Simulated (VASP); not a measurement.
## A single sheet of MoS2: what the settings do to the work function

Wanted: the error that each setting leaves in the work function or ionisation potential of a single sheet of MoS2.

Calculated with VASP 6.6.1; PBE, no spin polarisation; plane waves and PAW (S, Mo), in the first sound run; inputs show where later runs differ.

## Step 1: The starting structure

The cell holds 3 atoms: 2 S and 1 Mo. Cell: a = 3.160 Å, b = 3.160 Å, c = 18.081 Å, α = 90.0°, β = 90.0°, γ = 120.0°. It derives from MoS2. 1 sheet cut from a layered arrangement of the crystal. Vacuum lies along c.

Coordinates:

```cif
data_structure
_symmetry_space_group_name_H-M 'P 1'
_symmetry_Int_Tables_number 1
_cell_length_a 3.1600
_cell_length_b 3.1600
_cell_length_c 18.0812
_cell_angle_alpha 90.000
_cell_angle_beta 90.000
_cell_angle_gamma 120.000
_cell_volume 156.36
loop_
_atom_site_label
_atom_site_type_symbol
_atom_site_fract_x
_atom_site_fract_y
_atom_site_fract_z
_atom_site_occupancy
S1 S 0.00000 0.00000 0.58520 1
S2 S 0.00000 0.00000 0.41480 1
Mo3 Mo 0.66667 0.33333 0.49983 1
```

## Step 2: The base run

The base run sets the number that all others are held against.

File INCAR:

```
SYSTEM = MoS2
PREC = Normal
ENCUT = 350
EDIFF = 1E-06
NELM = 120
ISMEAR = 0
SIGMA = 0.05
LREAL = .FALSE.
ALGO = Normal
GGA = PE
NBANDS = 15
LASPH = .TRUE.
LORBIT = 11
LWAVE = .FALSE.
LCHARG = .FALSE.
KPAR = 4
IDIPOL = 3
LDIPOL = .TRUE.
DIPOL = 0.5 0.5 0.5
LVHAR = .TRUE.
LVACPOTAV = .TRUE.
NEDOS = 1500
```

File POSCAR:

```
MoS2
1.0
    3.1600000000      0.0000000000      0.0000000000
   -1.5800000000      2.7366402760      0.0000000000
    0.0000000000      0.0000000000     18.0811500000
S Mo
2 1
Direct
    0.0000000000      0.0000000000      0.5852033750
    0.0000000000      0.0000000000      0.4147966250
    0.6666666670      0.3333333330      0.4998299330
```

File KPOINTS:

```
Automatic mesh
0
Gamma
9 9 1
0 0 0
```

PAW data sets: S and Mo (PBE family, release 64).

Started as:

```bash
> mpirun -np 4 vasp_std
```

Log:

```text
[banner, memory and clock lines left out]
running    4 mpi-ranks, on    1 nodes
 distrk:  each k-point on    1 cores,    4 groups
 distr:  one band on    1 cores,    1 groups

 POSCAR found type information on POSCAR S Mo
 POSCAR found :  2 types and       3 ions
 LDA part: xc-table for (Slater+PW92), standard interpolation
 POSCAR, INCAR and KPOINTS ok, starting setup
 FFT: planning ... GRIDC
 FFT: planning ... GRID_SOFT
 FFT: planning ... GRID
 WAVECAR not read
 entering main loop
       N       E                     dE             d eps       ncg     rms          rms(c)
DAV:   1     0.112668825466E+03    0.11267E+03   -0.53995E+03   360   0.671E+02
DAV:   2    -0.122016768415E+02   -0.12487E+03   -0.11695E+03   587   0.168E+02
DAV:   3    -0.230894898889E+02   -0.10888E+02   -0.10760E+02   472   0.599E+01
DAV:   4    -0.232982121527E+02   -0.20872E+00   -0.20854E+00   473   0.974E+00
DAV:   5    -0.233037565396E+02   -0.55444E-02   -0.55437E-02   500   0.151E+00    0.266E+01
DAV:   6    -0.221415798456E+02    0.11622E+01   -0.46076E+00   423   0.162E+01    0.933E+00
DAV:   7    -0.219812906143E+02    0.16029E+00   -0.21520E+00   445   0.133E+01    0.748E+00
DAV:   8    -0.217768801256E+02    0.20441E+00   -0.31461E-01   444   0.508E+00    0.150E+00
DAV:   9    -0.217773559495E+02   -0.47582E-03   -0.56048E-02   493   0.163E+00    0.648E-01
DAV:  10    -0.217737475218E+02    0.36084E-02   -0.10467E-02   486   0.841E-01    0.100E-01
DAV:  11    -0.217735402696E+02    0.20725E-03   -0.90280E-04   479   0.274E-01    0.668E-02
DAV:  12    -0.217734433079E+02    0.96962E-04   -0.12094E-04   486   0.730E-02    0.415E-02
DAV:  13    -0.217733472126E+02    0.96095E-04   -0.36478E-04   479   0.942E-02    0.606E-02
DAV:  14    -0.217734044512E+02   -0.57239E-04   -0.29483E-05   444   0.424E-02    0.129E-02
DAV:  15    -0.217735007833E+02   -0.96332E-04   -0.16906E-05   437   0.229E-02    0.104E-02
DAV:  16    -0.217735514248E+02   -0.50642E-04   -0.11231E-05   430   0.190E-02    0.972E-03
DAV:  17    -0.217735707938E+02   -0.19369E-04   -0.18400E-06   416   0.101E-02    0.770E-03
DAV:  18    -0.217736013316E+02   -0.30538E-04   -0.35745E-06   426   0.795E-03    0.291E-03
DAV:  19    -0.217736198411E+02   -0.18510E-04   -0.38690E-07   392   0.286E-03    0.177E-03
DAV:  20    -0.217736437072E+02   -0.23866E-04   -0.16722E-06   389   0.486E-03    0.238E-03
DAV:  21    -0.217736491101E+02   -0.54029E-05   -0.25630E-07   355   0.266E-03    0.117E-03
DAV:  22    -0.217736500409E+02   -0.93078E-06   -0.57247E-08   348   0.117E-03
|                                                                             |
|           W    W    AA    RRRRR   N    N  II  N    N   GGGG   !!!           |
|           W    W   A  A   R    R  NN   N  II  NN   N  G    G  !!!           |
|           W    W  A    A  R    R  N N  N  II  N N  N  G       !!!           |
|           W WW W  AAAAAA  RRRRR   N  N N  II  N  N N  G  GGG   !            |
|           WW  WW  A    A  R   R   N   NN  II  N   NN  G    G                |
|           W    W  A    A  R    R  N    N  II  N    N   GGGG   !!!           |
|                                                                             |
|     Did not find any points to average over, which means that no vacuum     |
|     field-free region was found. Please increase the size of  your cell     |
|     in the dimension of the dipole correction to obtain accurate            |
|     workfunction values.                                                    |
|                                                                             |

   1 F= -.21773650E+02 E0= -.21773650E+02  d E =-.746623E-11
```

Run time: 6.4 s. Hardware: 4 MPI ranks of AMD EPYC 7R43, shared host; peak memory 0.47 GiB.

The logs omit lines about the potential files and the build; timing stands in the text.

OUTCAR, selected parts (step 2):

```text
ion  position               nearest neighbor table
   1  0.000  0.000  0.585-   3 2.39   3 2.39   3 2.39
   2  0.000  0.000  0.415-   3 2.39   3 2.39   3 2.39
   3  0.667  0.333  0.500-   2 2.39   2 2.39   2 2.39   1 2.39   1 2.39   1 2.39

  LATTYP: Found a hexagonal cell.
 ALAT       =     3.1600000000
 C/A-ratio  =     5.7218829114

 Subroutine GETGRP returns: Found  6 space group operations
 (whereof  6 operations were pure point group operations)

The static configuration has the point symmetry C_3v.

 Found     12 irreducible k-points:

   k-points           NKPTS =     12   k-points in BZ     NKDIM =     12   number of bands    NBANDS=     15

   dimension x,y,z NGX =    14 NGY =   14 NGZ =   84
   dimension x,y,z NGXF=    28 NGYF=   28 NGZF=  168

   ENCUT  =  350.0 eV  25.72 Ry    5.07 a.u.   4.82  4.82 27.58*2*pi/ulx,y,z

   NELECT =      18.0000    total number of electrons

 k-points in reciprocal lattice and weights: Automatic mesh
   0.00000000  0.00000000  0.00000000       0.012
   0.11111111  0.00000000  0.00000000       0.074
   0.22222222 -0.00000000  0.00000000       0.074
   0.33333333  0.00000000  0.00000000       0.074
   0.44444444 -0.00000000  0.00000000       0.074
   0.11111111  0.11111111  0.00000000       0.074
   0.22222222  0.11111111  0.00000000       0.148
   0.33333333  0.11111111  0.00000000       0.148
   0.44444444  0.11111111  0.00000000       0.074
   0.22222222  0.22222222  0.00000000       0.074
   0.33333333  0.22222222  0.00000000       0.148
   0.33333333  0.33333333  0.00000000       0.025

 dipolmoment           0.000000      0.000000     -0.000251 electrons x Angstroem

 average (electrostatic) potential at core
       1 -93.4375       2 -93.4379       3 -45.5056

 E-fermi :  -1.9215

 k-point     1 :       0.0000    0.0000    0.0000
  band No.  band energies     occupation
    ...
      5      -4.8740      2.00000
      6      -3.8841      2.00000
      7      -3.7010      2.00000
      8      -3.7010      2.00000
      9      -2.1316      2.00000
     10       0.7242      0.00000
     11       0.7242      0.00000
     12       1.0087      0.00000
     13       1.0087      0.00000
     14       3.2556      0.00000
    ...

 k-point     2 :       0.1111    0.0000    0.0000
  band No.  band energies     occupation
    ...
      5      -4.6761      2.00000
      6      -4.6565      2.00000
      7      -3.9847      2.00000
      8      -3.2194      2.00000
      9      -2.2377      2.00000
     10       0.5220      0.00000
     11       0.5566      0.00000
     12       0.8004      0.00000
     13       1.0352      0.00000
     14       3.5450      0.00000
    ...

 k-point     3 :       0.2222   -0.0000    0.0000
  band No.  band energies     occupation
    ...
      5      -5.5596      2.00000
      6      -4.5643      2.00000
      7      -4.1552      2.00000
      8      -3.3294      2.00000
      9      -2.7214      2.00000
     10       0.1200      0.00000
     11       0.3956      0.00000
     12       0.7122      0.00000
     13       1.6311      0.00000
     14       4.2323      0.00000
    ...

  Total        1.3024420      1.3024420      1.8475759      0.0000000      0.0000000      0.0000000
  in kB       13.3456004     13.3456004     18.9313693      0.0000000      0.0000000      0.0000000
  external PRESSURE =      15.2075234 kB  Pullay stress =       0.0000000 kB

  energy-cutoff  :      350.00
  volume of cell :      156.36
      direct lattice vectors                 reciprocal lattice vectors
     3.160000000  0.000000000  0.000000000     0.316455696  0.182705781  0.000000000
    -1.580000000  2.736640276  0.000000000     0.000000000  0.365411563  0.000000000
     0.000000000  0.000000000 18.081150000     0.000000000  0.000000000  0.055306217

 POSITION                                       TOTAL-FORCE (eV/Angst)
 -----------------------------------------------------------------------------------
      0.00000      0.00000     10.58115        -0.000000      0.000000      0.572212
      0.00000      0.00000      7.50000         0.000000     -0.000000     -0.673475
      1.58000      0.91221      9.03750        -0.000000     -0.000000      0.101262
 -----------------------------------------------------------------------------------
    total drift:                                0.000007     -0.000004      0.000047

  FREE ENERGIE OF THE ION-ELECTRON SYSTEM (eV)
  ---------------------------------------------------
  free  energy   TOTEN  =       -21.7736500409 eV

  energy  without entropy=      -21.7736500409  energy(sigma->0) =      -21.77365004

 vacuum level on the upper side and lower side of the slab         3.784         3.789

 total charge
# of ion       s       p       d       tot
------------------------------------------
    1        1.364   2.345   0.000   3.709
    2        1.364   2.348   0.000   3.711
    3        0.430   0.630   4.464   5.524
--------------------------------------------------
tot          3.158   5.323   4.464  12.945

[... 3 further parts left out ...]
```

This run has no spin polarisation, although Mo can carry a moment. The gap is read on the k-mesh alone, so it is an upper bound where the band edges lie off the mesh. The data set Mo keeps the semicore shell frozen, which is cheaper and a little less accurate.

Numbers from this step:

```yaml
electronic_cycles: 22
electrons: 18
free_energy_toten: -21.77 eV
fermi_energy: -1.921 eV
metallic: no
dipole_moment: 0, 0, -2.51e-4 e·Å
vacuum_levels: 3.784, 3.789 eV
ionisation_potentials_of_the_upper_and_lower_face: 5.916, 5.921 eV
electron_affinities_of_the_upper_and_lower_face: 4.242, 4.247 eV
highest_filled_level_below_the_vacuum: 5.916 eV
gap_on_the_k_mesh: 1.674 eV
least_direct_gap_on_the_k_mesh: 1.711 eV
```

Zero at the Fermi level. Planar average of the electrostatic potential against height:

height (Å), planar average of the electrostatic potential (eV) and a bar from the least value:
```
        0        5.7 ##############################
        1        5.7 ##############################
        2        5.7 ##############################
        3        5.7 ##############################
        4        5.7 ##############################
        5        5.7 ##############################
        6        5.2 #############################
        7       -5.4 #######
        8       -8.8 
        9       -8.6 
       10       -7.4 ###
       11       -7.6 ##
       12        5.1 #############################
       13        5.7 ##############################
       14        5.7 ##############################
       15        5.7 ##############################
       16        5.7 ##############################
       17        5.7 ##############################
```

Density of states in the PAW spheres, an atom over height of the layer and energy from the Fermi level.

Values in states/eV, 22 rows by 3 columns, each cell a mean:
```
0.00 0.00 0.00
0.00 0.03 0.00
0.10 0.85 0.10
0.23 1.41 0.22
0.54 1.11 0.54
0.40 0.35 0.40
0.84 0.99 0.85
0.35 0.69 0.36
0.31 0.89 0.30
0.41 0.80 0.41
0.63 1.28 0.62
0.51 0.90 0.50
0.55 0.96 0.55
0.14 0.23 0.15
0.30 0.51 0.30
0.61 1.29 0.60
0.26 0.51 0.25
0.04 0.07 0.04
0.00 0.00 0.00
0.00 0.00 0.00
0.00 0.00 0.00
0.00 0.00 0.00
```
Columns: height of the layer (Å) from 7.5 to 10.6; rows upwards: energy from the Fermi level (eV) from -7.9 to 0.5.

Force by atom:

```csv
atom,x (eV/Å),y (eV/Å),z (eV/Å),size
S1,0.000,0.000,0.572,0.572
S2,0.000,0.000,-0.673,0.673
Mo3,0.000,0.000,0.101,0.101
```

The highest filled level lies 5.92 eV below the vacuum at the upper face.

The map of layer states is cut here 0.5 eV above the Fermi level, so it leaves out the states above that.

## Step 3: Another mesh, mesh points along a 3, k-mesh 3×3×1

The mesh decides how well the Fermi level or the band edge is found.

INCAR, as its differences from that of step 2:

```diff
@@ -15,3 +15,3 @@
 LCHARG = .FALSE.
-KPAR = 4
+NCORE = 4
 IDIPOL = 3
@@ -21,2 +21 @@
 LVACPOTAV = .TRUE.
-NEDOS = 1500
```

POSCAR is that of step 2.

File KPOINTS:

```
Automatic mesh
0
Gamma
3 3 1
0 0 0
```

Started as:

```bash
> mpirun -np 4 vasp_std
```

Log:

```text
[banner, memory and clock lines left out]
running    4 mpi-ranks, on    1 nodes
 distrk:  each k-point on    4 cores,    1 groups
 distr:  one band on    4 cores,    1 groups

 POSCAR found type information on POSCAR S Mo
 POSCAR found :  2 types and       3 ions
 LDA part: xc-table for (Slater+PW92), standard interpolation
 POSCAR, INCAR and KPOINTS ok, starting setup
 FFT: planning ... GRIDC
 FFT: planning ... GRID_SOFT
 FFT: planning ... GRID
 WAVECAR not read
 entering main loop
       N       E                     dE             d eps       ncg     rms          rms(c)
DAV:   1     0.108826633485E+03    0.10883E+03   -0.53079E+03    90   0.665E+02
DAV:   2    -0.136592555716E+02   -0.12249E+03   -0.11756E+03   164   0.165E+02
DAV:   3    -0.231060802140E+02   -0.94468E+01   -0.93541E+01   118   0.561E+01
DAV:   4    -0.232566060628E+02   -0.15053E+00   -0.15047E+00   125   0.851E+00
DAV:   5    -0.232612741843E+02   -0.46681E-02   -0.46677E-02   125   0.139E+00    0.264E+01
DAV:   6    -0.222138017034E+02    0.10475E+01   -0.42016E+00   104   0.155E+01    0.930E+00
DAV:   7    -0.220936141826E+02    0.12019E+00   -0.21159E+00   133   0.139E+01    0.789E+00
DAV:   8    -0.218193296747E+02    0.27428E+00   -0.38584E-01   104   0.571E+00    0.152E+00
DAV:   9    -0.218210636528E+02   -0.17340E-02   -0.58963E-02   118   0.170E+00    0.737E-01
DAV:  10    -0.218169830452E+02    0.40806E-02   -0.11977E-02   118   0.915E-01    0.110E-01
DAV:  11    -0.218167333270E+02    0.24972E-03   -0.91767E-04   111   0.285E-01    0.625E-02
DAV:  12    -0.218166346556E+02    0.98671E-04   -0.11217E-04   118   0.675E-02    0.439E-02
DAV:  13    -0.218165419498E+02    0.92706E-04   -0.45386E-04   111   0.112E-01    0.769E-02
DAV:  14    -0.218165997105E+02   -0.57761E-04   -0.49131E-05   111   0.605E-02    0.193E-02
DAV:  15    -0.218166831204E+02   -0.83410E-04   -0.19825E-05    90   0.236E-02    0.120E-02
DAV:  16    -0.218167213550E+02   -0.38235E-04   -0.82565E-06    97   0.146E-02    0.374E-03
DAV:  17    -0.218167464851E+02   -0.25130E-04   -0.16183E-06    95   0.684E-03    0.643E-03
DAV:  18    -0.218167689817E+02   -0.22497E-04   -0.35571E-06   103   0.687E-03    0.333E-03
DAV:  19    -0.218167916486E+02   -0.22667E-04   -0.73850E-07    88   0.390E-03    0.120E-03
DAV:  20    -0.218168087670E+02   -0.17118E-04   -0.10648E-06    88   0.300E-03    0.238E-03
DAV:  21    -0.218168131252E+02   -0.43582E-05   -0.22545E-07    73   0.208E-03    0.468E-04
DAV:  22    -0.218168140661E+02   -0.94085E-06   -0.50610E-08    73   0.106E-03
 [... a notice as in an earlier step ...]

   1 F= -.21816814E+02 E0= -.21816814E+02  d E =-.404933E-13
```

Wall time 3.6 s (4 MPI ranks); peak memory 0.29 GiB; 12 s of CPU time.

From OUTCAR (step 3):

```text
The static configuration has the point symmetry C_3v.

 Found      3 irreducible k-points:

   k-points           NKPTS =      3   k-points in BZ     NKDIM =      3   number of bands    NBANDS=     15

   NELECT =      18.0000    total number of electrons

 dipolmoment           0.000000      0.000000     -0.000357 electrons x Angstroem

 E-fermi :  -1.8364

 k-point     1 :       0.0000    0.0000    0.0000
  band No.  band energies     occupation
    ...
      5      -4.8174      2.00000
      6      -3.9136      2.00000
      7      -3.6958      2.00000
      8      -3.6958      2.00000
      9      -2.1353      2.00000
     10       0.7188      0.00000
     11       0.7188      0.00000
     12       1.0130      0.00000
     13       1.0130      0.00000
     14       3.2436      0.00000
    ...

 k-point     2 :       0.3333    0.0000    0.0000
  band No.  band energies     occupation
    ...
      5      -6.1237      2.00000
      6      -5.0828      2.00000
      7      -3.7704      2.00000
      8      -3.5362      2.00000
      9      -3.1121      2.00000
     10       0.2004      0.00000
     11       0.2966      0.00000
     12       1.3929      0.00000
     13       2.0862      0.00000
     14       5.1030      0.00000
    ...

  Total        1.3727460      1.3727460      1.3324107      0.0000000      0.0000000      0.0000000
  in kB       14.0659780     14.0659780     13.6526777      0.0000000      0.0000000      0.0000000
  external PRESSURE =      13.9282113 kB  Pullay stress =       0.0000000 kB

 POSITION                                       TOTAL-FORCE (eV/Angst)
 -----------------------------------------------------------------------------------
      0.00000      0.00000     10.58115        -0.000000     -0.000000      0.405474
      0.00000      0.00000      7.50000         0.000000     -0.000000     -0.506559
      1.58000      0.91221      9.03750        -0.000000      0.000000      0.101085
 -----------------------------------------------------------------------------------
    total drift:                                0.000007     -0.000004      0.000050

  FREE ENERGIE OF THE ION-ELECTRON SYSTEM (eV)
  ---------------------------------------------------
  free  energy   TOTEN  =       -21.8168140661 eV

  energy  without entropy=      -21.8168140661  energy(sigma->0) =      -21.81681407

 vacuum level on the upper side and lower side of the slab         3.788         3.795

 total charge
# of ion       s       p       d       tot
------------------------------------------
    1        1.365   2.340   0.000   3.705
    2        1.365   2.342   0.000   3.707
    3        0.427   0.619   4.486   5.532
--------------------------------------------------
tot          3.157   5.302   4.486  12.945

[... 6 parts as in an earlier step ...]

[... 3 further parts left out ...]
```

A gap read on the k-mesh alone can miss the band edges.

This step gave:

- free energy (TOTEN): -21.82 eV
- Fermi energy: -1.836 eV
- dipole moment: 0, 0, -3.57e-4 e·Å
- vacuum levels: 3.788, 3.795 eV
- ionisation potentials of the upper and lower face: 5.878, 5.885 eV
- electron affinities of the upper and lower face: 4.209, 4.216 eV
- highest filled level below the vacuum: 5.878 eV
- gap on the k-mesh: 1.669 eV
- least direct gap on the k-mesh: 1.669 eV

Force by atom:

```csv
atom,x (eV/Å),y (eV/Å),z (eV/Å),size
S1,0.000,0.000,0.405,0.405
S2,0.000,0.000,-0.507,0.507
Mo3,0.000,0.000,0.101,0.101
```

Against the base run its depth below the vacuum changes by -0.04 eV and the energy by -14.4 meV an atom.

(Part 1 of 4 ends here.)

[Lines on the potential files, build, host, timing and source positions are cut from VASP's logs without a mark.]

[Logs are printed without paths, hosts, clocks, repeated set-up lines and the standing remarks that a program may print on its own settings, such as how far it seeks lower states.]

[Hosts, paths, dates, database ids (printed as entryN), source tags and the programs' standing remarks are cut or masked in the printed files.]

[Runs that stopped without an error message from VASP are left out.]

[In band tables of VASP the shares of atoms and orbitals are scaled to a sum of 1 inside the atoms' spheres.]
